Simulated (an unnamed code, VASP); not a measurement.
# Cross-check of Mg3Sb2 between VASP and the unnamed code, part 2 of 2

One calculation is typed for both programs; each brings its own data sets. How far apart do they land? The cell is taken from a series of runs on this material, whose earlier steps may have relaxed, scaled, displaced or heated it; both programs get it as it stands.

VASP 6.6.1 and the unnamed code.

So far: The starting structure; VASP: relaxation of cell and atoms, PBE with D3(BJ).

### Step 3. The unnamed code: relaxation of cell and atoms, PBE with D3(BJ)

Level of this step: the unnamed code beside VASP: Kohn-Sham DFT, plane waves, PBE with D3(BJ) (unnamed code).

The unnamed code runs on its PAW soft_1 files.

The same cell, functional, mesh and smearing now go to the unnamed code, which takes its cutoff from its data sets.

Input file input.yaml:

```yaml
crystal:
  lattice:
    - [4.5195424667, 0.0, 0.0]
    - [-2.2597712333, 3.9140385896, 0.0]
    - [0.0, 0.0, 7.1420476249]
  atoms:
    - { symbol: Mg, position: [0.3333333333, 0.6666666667, 0.6314238442] }
    - { symbol: Mg, position: [0.6666666667, 0.3333333333, 0.3685761558] }
    - { symbol: Mg, position: [0.0, 0.0, 0.0] }
    - { symbol: Sb, position: [0.3333333333, 0.6666666667, 0.2231797309] }
    - { symbol: Sb, position: [0.6666666667, 0.3333333333, 0.7768202691] }
kpoints:
  mp_grid: { grid: [10, 10, 6] }
hamiltonian:
  xc: pbe
  dispersion: d3bj
  pseudopotentials: { kind: paw, paw: { folder: soft_1 } }
scf:
  occupations: { method: gaussian, width: 0.01 }
output:
  forces: true
  stress: true
  eigenvalues: true
relax:
  adjacent_minimum: "off"
  f_tol: 0.001
  max_steps: 60
  cell: { stress_tol: 0.01 }
```

Launch:

```sh
dft run input.yaml --threads 4 --pin off --max-ram 15360MiB --backend cpu --events-out ev --progress --plain --runs-dir out
```

Numbers of over 12 decimals in the logs are rounded to 6 here.

The log of the run:

```text
Engine: dft, aarch64-unknown-linux-gnu
Pseudopotentials: kind: paw
Pseudopotential: Mg, paw, valence charge 10, recommended cutoff 420 eV (normal), soft_1/Mg.paw
Pseudopotential: Sb, paw, valence charge 15, recommended cutoff 420 eV (normal), soft_1/Sb.paw
Functional definition: PBE
  parameter kappa = 0.804
  parameter beta = 0.066725
  exchange = pbe_x(kappa = kappa, mu = beta*pi^2/3)
  correlation = pbe_c(beta = beta)
Crystal: 5 atoms, lattice volume = 126.340 Å³
Basis set: ecut = 420 eV, 2453 PW (Γ), exchange–correlation on 64×64×96 points (8 copies of the dense FFT grid, shifted against one another)
Bands: 36, of which v1, the nominal top of the filled ones, is band 30 counted from 1 (29 counted from 0)
Symmetry: 12 space group operations
Space group: P-3m1 (ITA 164), of the structure as read, at distance tolerance 5.0e-5 Å
k-points: 72 of 600
Non-local potential: Mg, projectors of the file, l = 0: 3, l = 1: 2, l = 2: 1
Non-local potential: Sb, projectors of the file, l = 0: 2, l = 1: 2, l = 2: 2, l = 3: 1
PAW form: soft (Blöchl's): semilocal exchange-correlation on the pseudo side does not see the compensation charge
PAW one-centre angular grid: Mg, 110 points (default); XC on 64 Gauss nodes
PAW one-centre angular grid: Sb, 590 points (default); XC on 64 Gauss nodes
Initial density: superposition of atomic densities (chi_scale 0.1, normalization cell, long waves kept (reshape's long-wave potential 0.06 eV rms))
Initial wavefunctions: pseudopotential atomic-orbital guess
Functional: x = pbe(κ = 0.804, μ = 0.219515), c = pbe(β = 0.066725)
SCF iter   1: F=—  HF=-18744.325742 eV  |F-HF|=—  |Δ(HF+E_count)|=         —  Δρ=2.94e-2  dr2=1.28e0  ethr=3.10e-3  ⟨swp⟩=8.2  Hψ=12355  notcnv=0
preconditioner: auto → Resta (q_TF=auto, 2.410 Å⁻¹)  ε∞=4.3  [insulator: Δε(μ)=0.036 eV  Ē_g=7.255 eV  σ=0.010 eV  W_gap=0.99  n_scr=34 (ndim 8)  ℏωp=13.2 eV  f_vac=0.002  D(μ)=0.03/eV (n_scr^D=0)  ε∞_Penn≈4.3]
SCF iter   2: F=—  HF=-18744.149832 eV  |F-HF|=—  |Δ(HF+E_count)|=   1.76e-1  Δρ=1.49e-2  dr2=2.35e-1  ethr=2.13e-3  ⟨swp⟩=3.9  Hψ=5351  notcnv=0  defer=107
SCF iter   3: F=—  HF=-18744.198391 eV  |F-HF|=—  |Δ(HF+E_count)|=   4.86e-2  Δρ=4.94e-3  dr2=3.23e-2  ethr=3.92e-4  ⟨swp⟩=2.4  Hψ=3600  notcnv=0  defer=107
SCF iter   4: F=—  HF=-18744.206679 eV  |F-HF|=—  |Δ(HF+E_count)|=   8.29e-3  Δρ=6.96e-4  dr2=8.17e-4  ethr=5.38e-5  ⟨swp⟩=2.1  Hψ=3391  notcnv=0  defer=107
SCF iter   5: F=—  HF=-18744.207217 eV  |F-HF|=—  |Δ(HF+E_count)|=   5.38e-4  Δρ=1.93e-4  dr2=8.03e-5  ethr=1.36e-6  ⟨swp⟩=2.5  Hψ=4501  notcnv=0  defer=107
SCF iter   6: F=—  HF=-18744.207249 eV  |F-HF|=—  |Δ(HF+E_count)|=   3.21e-5  Δρ=7.07e-5  dr2=1.19e-5  ethr=1.34e-7  ⟨swp⟩=2.0  Hψ=4761  notcnv=0  defer=107
SCF iter   7: F=—  HF=-18744.207263 eV  |F-HF|=—  |Δ(HF+E_count)|=   1.43e-5  Δρ=1.82e-5  dr2=6.33e-7  ethr=1.99e-8  ⟨swp⟩=2.1  Hψ=4359  notcnv=0  defer=107
SCF iter   8: F=-18744.207264 eV  HF=-18744.207264 eV  |F-HF|=2.43e-9  |Δ(HF+E_count)|=   7.60e-7  Δρ=4.13e-6  dr2=2.73e-8  ethr=1.67e-10  ⟨swp⟩=11.7  Hψ=13291  notcnv=0
SCF 1 converged in 8 iterations: F = -18744.207264 eV  dr2 = 2.73e-8
  greatest PAW one-centre occupation: 1.000 electrons in one spin orbital (limit 2), on the Mg atom at site 1 (counted from 0), in its partial waves of l = 0
relax step   1: F+E_penalty+E_count = -18744.20726424 eV  Δ(F+E_penalty+E_count) = +0.000e0 eV  max|allowed force component| = 8.865e-4 eV/Å  Δτ_max = 0.0000 Å  P = +0.001 GPa  Ω = 126.340 Å³  (8 SCF iters, dr2 threshold 1.00e-7 eV, accepted)
Initial density: handed on by an earlier stage of this run
Initial wavefunctions: pseudopotential atomic-orbital guess (no wavefunctions were taken with the density)
iter 1 solved again at ethr=3.27e-7 eV; its pass at ethr=3.10e-3 eV (dr2=1.96e-4 eV) is discarded
SCF iter   1: F=—  HF=-18744.207309 eV  |F-HF|=—  |Δ(HF+E_count)|=         —  Δρ=4.56e-6  dr2=3.76e-8  ethr=3.27e-7  ⟨swp⟩=3.1  Hψ=19008  notcnv=0
eigensolver tolerance schedule: the retry pair's looser diagonalisation over-reported the residual by 5210.75 of it (diagonalisation noise at 1.22 of the residual, at the tolerance the schedule requests for it); recorded, not acted on — ethr = c·dr2/N_el stays at c = 1.0e-1
preconditioner: auto → Resta (q_TF=auto, 2.410 Å⁻¹)  ε∞=4.3  [insulator: Δε(μ)=0.151 eV  Ē_g=7.308 eV  σ=0.010 eV  W_gap=1.00  n_scr=34 (ndim 8)  ℏωp=13.2 eV  f_vac=0.020  D(μ)=0.00/eV (n_scr^D=0)  ε∞_Penn≈4.3]
SCF iter   2: F=—  HF=-18744.207264 eV  |F-HF|=—  |Δ(HF+E_count)|=   4.46e-5  Δρ=2.40e-6  dr2=1.03e-8  ethr=6.27e-11  ⟨swp⟩=3.0  Hψ=6053  notcnv=0
SCF iter   3: F=—  HF=-18744.207264 eV  |F-HF|=—  |Δ(HF+E_count)|=   4.82e-9  Δρ=1.37e-6  dr2=3.29e-9  ethr=1.72e-11  ⟨swp⟩=2.1  Hψ=4462  notcnv=0
SCF iter   4: F=—  HF=-18744.207264 eV  |F-HF|=—  |Δ(HF+E_count)|=   3.75e-9  Δρ=3.72e-7  dr2=3.21e-10  ethr=5.48e-12  ⟨swp⟩=2.0  Hψ=3168  notcnv=0
SCF iter   5: F=—  HF=-18744.207264 eV  |F-HF|=—  |Δ(HF+E_count)|=  3.89e-10  Δρ=1.06e-7  dr2=2.92e-11  ethr=1.00e-12  ⟨swp⟩=2.0  Hψ=3126  notcnv=0
SCF iter   6: F=-18744.207264 eV  HF=-18744.207264 eV  |F-HF|=7.28e-12  |Δ(HF+E_count)|=  2.55e-11  Δρ=3.53e-8  dr2=1.60e-12  ethr=1.00e-12  ⟨swp⟩=5.0  Hψ=11816  notcnv=0
SCF 2 converged in 6 iterations: F = -18744.207264 eV  dr2 = 1.60e-12
relax step   2: F+E_penalty+E_count = -18744.20726425 eV  Δ(F+E_penalty+E_count) = -1.206e-8 eV  max|allowed force component| = 8.611e-4 eV/Å  Δτ_max = 0.0000 Å  P = +0.001 GPa  Ω = 126.340 Å³  stress off target by 8.07e-3 GPa  SCF on the basis re-selected at this cell (its energy is not comparable with the rows above)  (6 SCF iters)
basis re-selected at this cell: Δ(F+E_penalty+E_count) = -1.206e-8 eV, ΔP = +0.000 GPa vs the last step (what re-selecting the basis moved, of the pressure what is left beyond the Pulay correction that the steps carried, after the strain that the cell walked since its last selection, with what the two solves' SCF thresholds leave and, on support functions, any second-order correction that the steps lacked; it is no m [...]
SCF converged after 6 iterations
Free energy (F): -18744.207264 eV
Harris-Foulkes:  -18744.207264 eV  (|F-HF|=7.28e-12)
Internal energy: -18744.207264 eV  (E = F + TS)
E sigma→0 (E₀):  -18744.207264 eV
Fermi energy:    7.929927 eV
--- Per-component energies (eV) ---
  E_band       = -1401.322946
  E_kinetic    = 539.940408
  E_local      = -8458.062723  (includes V_loc(G=0)·N_el)
  E_nonlocal   = 1368.936412
  E_hartree    = 3145.401764
  E_xc         = -276.638551
  E_vxc        = -283.835580  (∫ρ·V_xc dr)
  E_paw        = -9998.337014  (= ΣΔE_a)
  E_vpaw       = -859.104758  (= ΣTr[D̂ρ^β])
  E_aug_tail   = -0.000201  (compensation charges beyond the density's cutoff)
  E_ewald      = -5063.637597
  E_disp       = -1.809762  (pairwise vdW)
  E_smearing   = -0.000000  (= −TS)
  E_closure    = -0.000000  (closes the sum)
  Σ components = -18744.207264   (vs F -18744.207264, Δ=0.00e0)
--- Forces (eV/Å), atoms counted from 1 ---
  atom   1  Mg    -0.00000000    -0.00000000     0.00086112
  atom   2  Mg     0.00000000     0.00000000    -0.00086112
  atom   3  Mg     0.00000000    -0.00000000     0.00000000
  atom   4  Sb     0.00000000     0.00000000     0.00037040
  atom   5  Sb     0.00000000    -0.00000000    -0.00037040
  max |Σ_I F_I| component: 9.25e-18 eV/Å
--- Stress (GPa, compression-positive) ---
       -0.001790       0.000000       0.000000
        0.000000      -0.001790       0.000000
        0.000000       0.000000       0.008067
  P = ⅓ Tr σ = 0.0015 GPa (0.015 kbar)
--- Band table (eV; the first three rows and the last of 72) ---
  k-point 0: bands = [... 26 lower, 6.6932, 7.4289, 7.4289, 7.8551, 9.1203, 9.1244, 10.9165, 10.9165, ... 2 higher]
  k-point 1: bands = [... 26 lower, 6.7387, 7.0791, 7.3782, 7.3782, 9.1914, 9.6605, 10.7708, 10.7708, ... 2 higher]
  k-point 2: bands = [... 26 lower, 6.8667, 6.8667, 7.2384, 7.2384, 9.4083, 9.9661, 10.6004, 10.6004, ... 2 higher]
  k-point 71: bands = [... 26 lower, 3.8987, 4.5108, 6.7704, 6.8018, 9.5746, 9.6337, 10.4606, 10.6120, ... 2 higher]
--- Relaxed structure (1 steps of the walk, 1 accepted, 1 SCFs on fresh bases) ---
  F+E_penalty+E_count = -18744.20726425 eV   max|allowed force component| = 8.611e-4 eV/Å   (the final SCF, on the basis selected at the relaxed cell)
  cell:  # Å, volume = 126.3404 Å³
    - [4.519542, -2.886755633494812e-11, 0.0]
    - [-2.259771, 3.914039, 0.0]
    - [0.0, 0.0, 7.1420476249]
  atoms:
    - { symbol: Mg, position: [0.333333, 0.666667, 0.6314238442] }
    - { symbol: Mg, position: [0.666667, 0.333333, 0.3685761558] }
    - { symbol: Mg, position: [0.0, 0.0, 0.0] }
    - { symbol: Sb, position: [0.333333, 0.666667, 0.2231797309] }
    - { symbol: Sb, position: [0.666667, 0.333333, 0.7768202691] }
```

Elapsed: 10 s, on 4 threads of Arm Neoverse V1, shared host; peak memory 0.58 GiB.

### Step 4. Comparison

Known differences besides the potentials themselves: the data sets hold 60 valence electrons in the unnamed code (on its PAW soft_1 files) and 16 in VASP; the cutoff is 420 eV in the unnamed code and 600 eV in VASP; the unnamed code adds a Pulay correction to the stress that steers its cell, VASP none. Total energies have different zeros and are not compared.

Both answers:

```tsv
quantity	unnamed code	VASP	difference
volume (Å³)	126.34	126.46	-0.10 %
edge a after relaxation, in the typed setting (Å)	4.519	4.520	-0.02 %
edge c after relaxation, in the typed setting (Å)	7.142	7.146	-0.06 %
```

### Step 5. Outcome

```json
{
 "difference in volume (relaxation of cell and atoms, PBE with D3(BJ))": "-0.096 %"
}
```

**Reading.** The difference in volume is -0.096 % (relaxation of cell and atoms, PBE with D3(BJ)), within the 1.2 % picked in this series as the mark of a large difference, as far as the stopping tolerances let one tell. The data sets hold unlike numbers of valence electrons (60 in the unnamed code and 16 in VASP), so part of the differences may come from the potentials. Such differences can come from data sets, numerical settings and the points named under the comparisons, not from the functional's error against experiment.

[Lines on the potential files, build, host, timing and source positions are cut from VASP's logs without a mark.]

[Logs are printed without paths, hosts, clocks, repeated set-up lines and the standing remarks that a program may print on its own settings, such as how far it seeks lower states.]

[Hosts, paths, dates, database ids (printed as entryN), source tags and the programs' standing remarks are cut or masked in the printed files.]

[VASP runs that did not converge can be left out without a line of their own.]
